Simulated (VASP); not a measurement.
# Tl2Pd (I4/mcm) in VASP: single point with PBEsol

Aim: the single point of Tl2Pd with PBEsol.

Program: VASP 6.6.1. These are calculated values, not measurements. Logs are shortened: lines on timing, memory, paths and dates and some standing lists are left out, and cuts for length are marked.

### 1 The cell of the first run

Symmetry: I4/mcm, No. 140, tetragonal system. The conventional cell has a = 6.712 Å, b = 6.712 Å, c = 5.748 Å, α = 90.00°, β = 90.00°, γ = 90.00°. Within 3.8 Å of Tl (site symmetry m2m) lie 4 Pd at 2.89 Å and 11 Tl at 3.14 to 3.63 Å. Pd (site symmetry 422) has 2 Pd at 2.87 Å and 8 Tl at 2.89 Å within 3.8 Å.

### 2 Single point, PBEsol

INCAR

```
  ALGO = Normal
  EDIFF = 1E-6
  ENCUT = 500
  GGA = PS
  GGA_COMPAT = False
  ISIF = 2
  ISMEAR = 1
  LASPH = True
  LCHARG = False
  LREAL = False
  LWAVE = False
  NBANDS = 45
  NELM = 120
  PREC = Accurate
  SIGMA = 0.2
```

KPOINTS

```
k-points
0
Gamma
  5 5 5
```

POSCAR

```
Tl2Pd
1.0
   -3.3560000000      3.3560000000      2.8740000000
    3.3560000000     -3.3560000000      2.8740000000
    3.3560000000      3.3560000000     -2.8740000000
Tl Pd
4 2
Direct
    0.6656000000      0.1656000000      0.8312000000
    0.1656000000      0.3344000000      0.5000000000
    0.3344000000      0.8344000000      0.1688000000
    0.8344000000      0.6656000000      0.5000000000
    0.2500000000      0.2500000000      0.0000000000
    0.7500000000      0.7500000000      0.0000000000
```

Potentials or basis: VASP PAW PBE potentials, release 64 (Tl_d, Pd).

The run is started by

```bash
$ cat potpaw_PBE.64/Tl_d/POTCAR potpaw_PBE.64/Pd/POTCAR > POTCAR
$ mpirun -np 1 vasp_std > vasp.out
```

OUTCAR:

```text
EDIFF = 1E-6
   ENCUT = 500
   GGA = PS
   ISIF = 2
   ISMEAR = 1
   LASPH = True
   LREAL = False
   NELM = 120
   PREC = Accurate

 ion  position               nearest neighbor table
   1  0.666  0.166  0.831-   5 2.89   6 2.89   5 2.89   6 2.89   3 3.14   3 3.29   3 3.29   2 3.54
                             4 3.54   4 3.54   2 3.54   2 3.63   4 3.63   4 3.63   2 3.63
   2  0.166  0.334  0.500-   6 2.89   5 2.89   5 2.89   6 2.89   4 3.14   4 3.29   4 3.29   3 3.54
                             1 3.54   3 3.54   1 3.54   1 3.63   3 3.63   3 3.63   1 3.63
   3  0.334  0.834  0.169-   5 2.89   6 2.89   5 2.89   6 2.89   1 3.14   1 3.29   1 3.29   4 3.54
                             2 3.54   4 3.54   2 3.54   4 3.63   2 3.63   4 3.63   2 3.63
   4  0.834  0.666  0.500-   5 2.89   6 2.89   6 2.89   5 2.89   2 3.14   2 3.29   2 3.29   3 3.54
                             1 3.54   3 3.54   1 3.54   1 3.63   3 3.63   1 3.63   3 3.63
   5  0.250  0.250  0.000-   6 2.87   6 2.87   1 2.89   3 2.89   2 2.89   2 2.89   4 2.89   4 2.89
                             1 2.89   3 2.89
   6  0.750  0.750  0.000-   5 2.87   5 2.87   1 2.89   3 2.89   2 2.89   4 2.89   2 2.89   4 2.89
                             3 2.89   1 2.89

  LATTYP: Found a body centered tetragonal cell.
 ALAT       =     6.7120000000
 C/A-ratio  =     0.8563766389

  Lattice vectors:

 A1 = (  -3.3560000000,   3.3560000000,   2.8740000000)
 A2 = (   3.3560000000,  -3.3560000000,   2.8740000000)
 A3 = (   3.3560000000,   3.3560000000,  -2.8740000000)

Analysis of symmetry for initial positions (statically):
=====================================================================
 Subroutine PRICEL returns:
 Original cell was already a primitive cell.

 Routine SETGRP: Setting up the symmetry group for a
 body centered tetragonal supercell.

 Subroutine GETGRP returns: Found 16 space group operations
 (whereof  8 operations were pure point group operations)
 out of a pool of 16 trial point group operations.

The static configuration has the point symmetry C_4h.
 The point group associated with its full space group is D_4h.

Analysis of symmetry for dynamics (positions and initial velocities):
=====================================================================
 Subroutine PRICEL returns:
 Original cell was already a primitive cell.

 Routine SETGRP: Setting up the symmetry group for a
 body centered tetragonal supercell.

 Subroutine GETGRP returns: Found 16 space group operations
 (whereof  8 operations were pure point group operations)
 out of a pool of 16 trial point group operations.

The dynamic configuration has the point symmetry C_4h.
 The point group associated with its full space group is D_4h.

 Subroutine INISYM returns: Found 16 space group operations
 (whereof  8 operations are pure point group operations),
 and found     1 'primitive' translations

----------------------------------------------------------------------------------------

                                     Primitive cell

  volume of cell :     129.4764

  direct lattice vectors                    reciprocal lattice vectors
    -3.356000000  3.356000000  2.874000000     0.000000000  0.148986889  0.173973556
     3.356000000 -3.356000000  2.874000000     0.148986889  0.000000000  0.173973556
     3.356000000  3.356000000 -2.874000000     0.148986889  0.148986889  0.000000000

  length of vectors
     5.548454560  5.548454560  5.548454560     0.229049976  0.229049976  0.210699279

  position of ions in fractional coordinates (direct lattice)
     0.665600000  0.165600000  0.831200000
     0.165600000  0.334400000  0.500000000
     0.334400000  0.834400000  0.168800000
     0.834400000  0.665600000  0.500000000
     0.250000000  0.250000000  0.000000000
     0.750000000  0.750000000  0.000000000

  ion indices of the primitive-cell ions
   primitive index   ion index
                 1           1
                 2           2
                 3           3
                 4           4
                 5           5
                 6           6

----------------------------------------------------------------------------------------

 KPOINTS: k-points

Automatic generation of k-mesh.
 Grid dimensions read from file:
 generate k-points for:    5    5    5

 Generating k-lattice:

  Cartesian coordinates                     Fractional coordinates (reciprocal lattice)
     0.000000000  0.029797378  0.034794711     0.200000000  0.000000000  0.000000000
     0.029797378  0.000000000  0.034794711     0.000000000  0.200000000  0.000000000
     0.029797378  0.029797378  0.000000000     0.000000000  0.000000000  0.200000000

  Length of vectors
     0.045809995  0.045809995  0.042139856

  Shift w.r.t. Gamma in fractional coordinates (k-lattice)
     0.000000000  0.000000000  0.000000000

 Subroutine IBZKPT returns following result:
 ===========================================

 Found     18 irreducible k-points:

 Following reciprocal coordinates:
            Coordinates               Weight
  0.000000  0.000000  0.000000      1.000000
  0.200000 -0.000000  0.000000      8.000000
  0.400000  0.000000  0.000000      8.000000
  0.200000  0.200000  0.000000      8.000000
  0.400000  0.200000  0.000000     16.000000
 -0.400000  0.200000  0.000000     16.000000
[... 10 lines left out ...]
 -0.400000  0.400000  0.400000      4.000000
 -0.400000 -0.400000  0.400000      2.000000
   k-points           NKPTS =     18   k-points in BZ     NKDIM =     18   number of bands    NBANDS=     45
   number of dos      NEDOS =    301   number of ions     NIONS =      6
   total plane-waves  NPLWV =  64000
   dimension x,y,z NGX =    40 NGY =   40 NGZ =   40
   dimension x,y,z NGXF=    80 NGYF=   80 NGZF=   80
   ions per type =               4   2
   NGX,Y,Z   is equivalent  to a cutoff of  11.99, 11.99, 11.99 a.u.
   NGXF,Y,Z  is equivalent  to a cutoff of  23.97, 23.97, 23.97 a.u.
 SYSTEM =  unknown system
   PREC   = accura    normal or accurate (medium, high low for compatibility)
   ISTART =      0    job   : 0-new  1-cont  2-samecut
   ICHARG =      2    charge: 1-file 2-atom 10-const
   ISPIN  =      1    spin polarized calculation?
   LNONCOLLINEAR =      F non collinear calculations
   LSORBIT =      F    spin-orbit coupling
   LASPH  =      T    aspherical Exc in radial PAW
   ENCUT  =  500.0 eV  36.75 Ry    6.06 a.u.  10.12 10.12 10.12*2*pi/ulx,y,z
   NELM   =    120;   NELMIN=  2; NELMDL= -5     # of ELM steps
   EDIFF  = 0.1E-05   stopping-criterion for ELM
   LREAL  =      F    real-space projection
   EDIFFG = 0.1E-04   stopping-criterion for IOM
   NSW    =      0    number of steps for IOM
   IBRION =     -1    ionic relax: 0-MD 1-quasi-New 2-CG
   NFREE  =      0    steps in history (QN), initial steepest desc. (CG)
   ISIF   =      2    stress and relaxation
   ISYM   =      2    0-nonsym 1-usesym 2-fastsym
   POTIM  = 0.5000    time-step for ionic-motion
   TEBEG  =    0.0;   TEEND  =   0.0 temperature during run
   PSTRESS=    0.0 pullay stress
   NELECT =      72.0000    total number of electrons
   NUPDOWN=      -1.0000    fix difference up-down
   EMIN   =  10.00;   EMAX   =-10.00  energy-range for DOS
   EFERMI =   0.00;   METHOD = LEGACY
   ISMEAR =     1;   SIGMA  =   0.20  broadening in eV -4-tet -1-fermi 0-gaus
   EFERMI_NEDOS =   21; number of points for ismear=-14 and -15
   IALGO  =     38    algorithm
   IMIX   =      4    mixing-type and parameters
     AMIX     =   0.40;   BMIX     =  1.00
     AMIX_MAG =   1.60;   BMIX_MAG =  1.00
  volume/ion in A,a.u.               =      21.58       145.62
  Fermi-wavevector in a.u.,A,eV,Ry     =   1.346239  2.544022 24.658641  1.812359
  Thomas-Fermi vector in A             =   2.474087
   LORBIT       =      0    0 simple, 1 ext, 2 COOP (PROOUT), +10 PAW based schemes
   GGA     = PS    functional components
   LHFCALC =     F    Hartree Fock is set to
   AEXX    =    0.0000 exact exchange contribution
   IVDW    =     0    specifies the selected vdW correction
   LEPSILON=     F    determine dielectric tensor
   LRPA    =     F    only Hartree local field effects (RPA)
 non-spin polarized calculation
 Methfessel and Paxton  Order N= 1 SIGMA  =   0.20
  energy-cutoff  :      500.00
  volume of cell :      129.48
 maximum number of plane-waves:      3322
   NGX = 21   NGY = 21   NGZ = 21

 number of electron      71.9999993 magnetization

 Free energy of the ion-electron system (eV)
  ---------------------------------------------------
  ext. energy  EPLUGINS =         0.00000000
  ---------------------------------------------------
  free energy    TOTEN  =       -23.28098158 eV

  energy without entropy =      -23.27466278  energy(sigma->0) =      -23.27887531

 E-fermi :   8.2791     XC(G=0): -11.5787

 val. band max:        8.2616757259   @ k =   0.2000  -0.0000   0.0000
 cond. band min:       8.2815685606   @ k =  -0.2000   0.4000   0.2000
 fundamental gap:      0.0198928347
 Fermi energy:         8.2790916475

 k-point     1 :       0.0000    0.0000    0.0000
  band No.  band energies     occupation
      1      -3.5447      2.00000
      2      -3.4324      2.00000
      3      -3.4031      2.00000
      4      -3.4031      2.00000
      5      -3.3521      2.00000
      6      -3.3455      2.00000
[... 37 lines left out ...]
     44      15.0342      0.00000
     45      15.0677      0.00000

 k-point     2 :       0.2000   -0.0000    0.0000
  band No.  band energies     occupation
      1      -3.5050      2.00000
      2      -3.5039      2.00000
      3      -3.4621      2.00000
      4      -3.4275      2.00000
      5      -3.3474      2.00000
      6      -3.3144      2.00000
[... 37 lines left out ...]
     44      13.9713      0.00000
     45      15.1731      0.00000

 k-point     3 :       0.4000    0.0000    0.0000
  band No.  band energies     occupation
      1      -3.5451      2.00000
      2      -3.5179      2.00000
      3      -3.4926      2.00000
      4      -3.4348      2.00000
      5      -3.3156      2.00000
      6      -3.3063      2.00000
[... 709 lines left out ...]
     44      14.7940      0.00000
     45      15.4173      0.00000

 k-point    18 :      -0.4000   -0.4000    0.4000
  band No.  band energies     occupation
      1      -3.5737      2.00000
      2      -3.5008      2.00000
      3      -3.4105      2.00000
      4      -3.3856      2.00000
      5      -3.3615      2.00000
      6      -3.3615      2.00000
[... 37 lines left out ...]
     44      15.8040      0.00000
     45      15.8044      0.00000

------------------------ aborting loop because EDIFF is reached ----------------------------------------

  FORCE on cell =-STRESS in cart. coord.  units (eV):
  Direction    XX          YY          ZZ          XY          YZ          ZX
  --------------------------------------------------------------------------------------
  -------------------------------------------------------------------------------------
  Total        0.5578108      0.5578108      0.5074851      0.0000000     -0.0000000      0.0000000
  in kB        6.9025068      6.9025068      6.2797631      0.0000000     -0.0000000      0.0000000
  external PRESSURE =       6.6949256 kB  Pullay stress =       0.0000000 kB

 VOLUME and BASIS-vectors are now :
 -----------------------------------------------------------------------------
  energy-cutoff  :      500.00
  volume of cell :      129.48
      direct lattice vectors                 reciprocal lattice vectors
    -3.356000000  3.356000000  2.874000000     0.000000000  0.148986889  0.173973556
     3.356000000 -3.356000000  2.874000000     0.148986889  0.000000000  0.173973556
     3.356000000  3.356000000 -2.874000000     0.148986889  0.148986889  0.000000000

 POSITION                                       TOTAL-FORCE (eV/Angst)
 -----------------------------------------------------------------------------------
      1.11151      4.46751     -0.00000         0.017260      0.017260      0.000000
      2.24449      1.11151      0.00000        -0.017260      0.017260      0.000000
      2.24449     -1.11151      2.87400        -0.017260     -0.017260     -0.000000
      1.11151      2.24449      2.87400         0.017260     -0.017260      0.000000
      0.00000      0.00000      1.43700         0.000000     -0.000000      0.000000
      0.00000      0.00000      4.31100         0.000000     -0.000000      0.000000
 -----------------------------------------------------------------------------------
    total drift:                               -0.000000     -0.000000      0.000000

  FREE ENERGIE OF THE ION-ELECTRON SYSTEM (eV)
  ---------------------------------------------------
  free  energy   TOTEN  =       -23.2809815796 eV

  energy  without entropy=      -23.2746627827  energy(sigma->0) =      -23.27887531
```

Wall time 73 s (1 thread of Intel Xeon 8481C, shared host); peak memory 0.28 GiB.

What came out:

```yaml
Free_energy: -23.2810 eV
Pressure: 0.7 GPa
Largest_force: 0.024 eV/Å
Band_gap_on_the_k_mesh: zero (bands 36 and 37 overlap by 0.90 eV)
```

Forces in eV/Å, atoms in the order of the input:
```
Tl   0.017  0.017  0.000
Tl  -0.017  0.017  0.000
Tl  -0.017 -0.017  0.000
Tl   0.017 -0.017  0.000
Pd   0.000  0.000  0.000
Pd   0.000  0.000  0.000
```

Caveat: the PAW data sets were made with another functional, which shifts forces and pressure a little; spin-orbit coupling is left out, which moves the levels of the heavy elements.
